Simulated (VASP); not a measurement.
Wanted: the native input for a VASP 6.6.1 run.

```
Task                   : relaxation of cell and atoms
Functional             : PBE
Dispersion             : D3(BJ)
Potentials or basis    : VASP PAW PBE potentials, release 64 (Te, Hf_pv)
Cutoff                 : 600 eV
k mesh                 : 9 × 9 × 1
Occupations            : gaussian, width 0.03 eV
Spin                   : no spin polarisation
Further INCAR settings : ALGO = Normal; EDIFF = 1e-06; IBRION = 2; EDIFFG = -0.01; NSW = 90; ISIF = 3
```

The structure of HfTe2 lies in POSCAR:

```
HfTe2
1.0
    3.9924001500      0.0000000000      0.0000000000
   -1.9962000800      3.4575199500      0.0000000000
    0.0000000000      0.0000000000     28.5105784500
Te Hf
4 2
Direct
    0.6666666700      0.3333333400      0.3156723000
    0.3333333300      0.6666666600      0.4376696800
    0.6666666700      0.3333333400      0.5623303200
    0.3333333300      0.6666666600      0.6843277000
    0.0000000000      0.0000000000      0.3766709900
    0.0000000000      0.0000000000      0.6233290100
```

These files were run (other wordings do the same):

INCAR

```
PREC = Accurate
ENCUT = 600
EDIFF = 1E-6
ISMEAR = 0
SIGMA = 0.03
LREAL = F
LASPH = T
NELM = 80
ALGO = Normal
ISIF = 3
LWAVE = F
LCHARG = F
GGA = PE
IVDW = 12
IBRION = 2
NSW = 90
EDIFFG = -0.01
LATTICE_CONSTRAINTS = .TRUE. .TRUE. .FALSE.
KPAR = 2
```

KPOINTS

```
Automatic mesh
0
Gamma
  9 9 1
```

Potentials or basis: VASP PAW PBE potentials, release 64 (Te, Hf_pv).

Launch:

```console
$ cat potpaw_PBE.64/Te/POTCAR potpaw_PBE.64/Hf_pv/POTCAR > POTCAR
$ mpirun -np 2 vasp_std > vasp.out
```

Results of the run:

| Item | Value |
| --- | --- |
| Relaxed volume | 62.58 Å³/atom |
| Relaxed cell | a = 3.900 Å, b = 3.900 Å, c = 28.511 Å, α = 90.00°, β = 90.00°, γ = 120.00° |
| Space group after relaxing (to 0.05 Å) | P-3m1 (No. 164) |
| Energy gained by relaxing | 17.7 meV/atom |
| Ionic steps | 28 |
| Largest force after relaxing | 0.010 eV/Å |
| Band gap on the k mesh | none (metal or under the smearing width) |
| Dispersion energy per atom | -0.377 eV |

It took 17 min on 2 MPI ranks on Intel(R) Xeon(R) Platinum 8559C (Emerald Rapids), on a shared host, peak memory 0.68 GiB a rank.
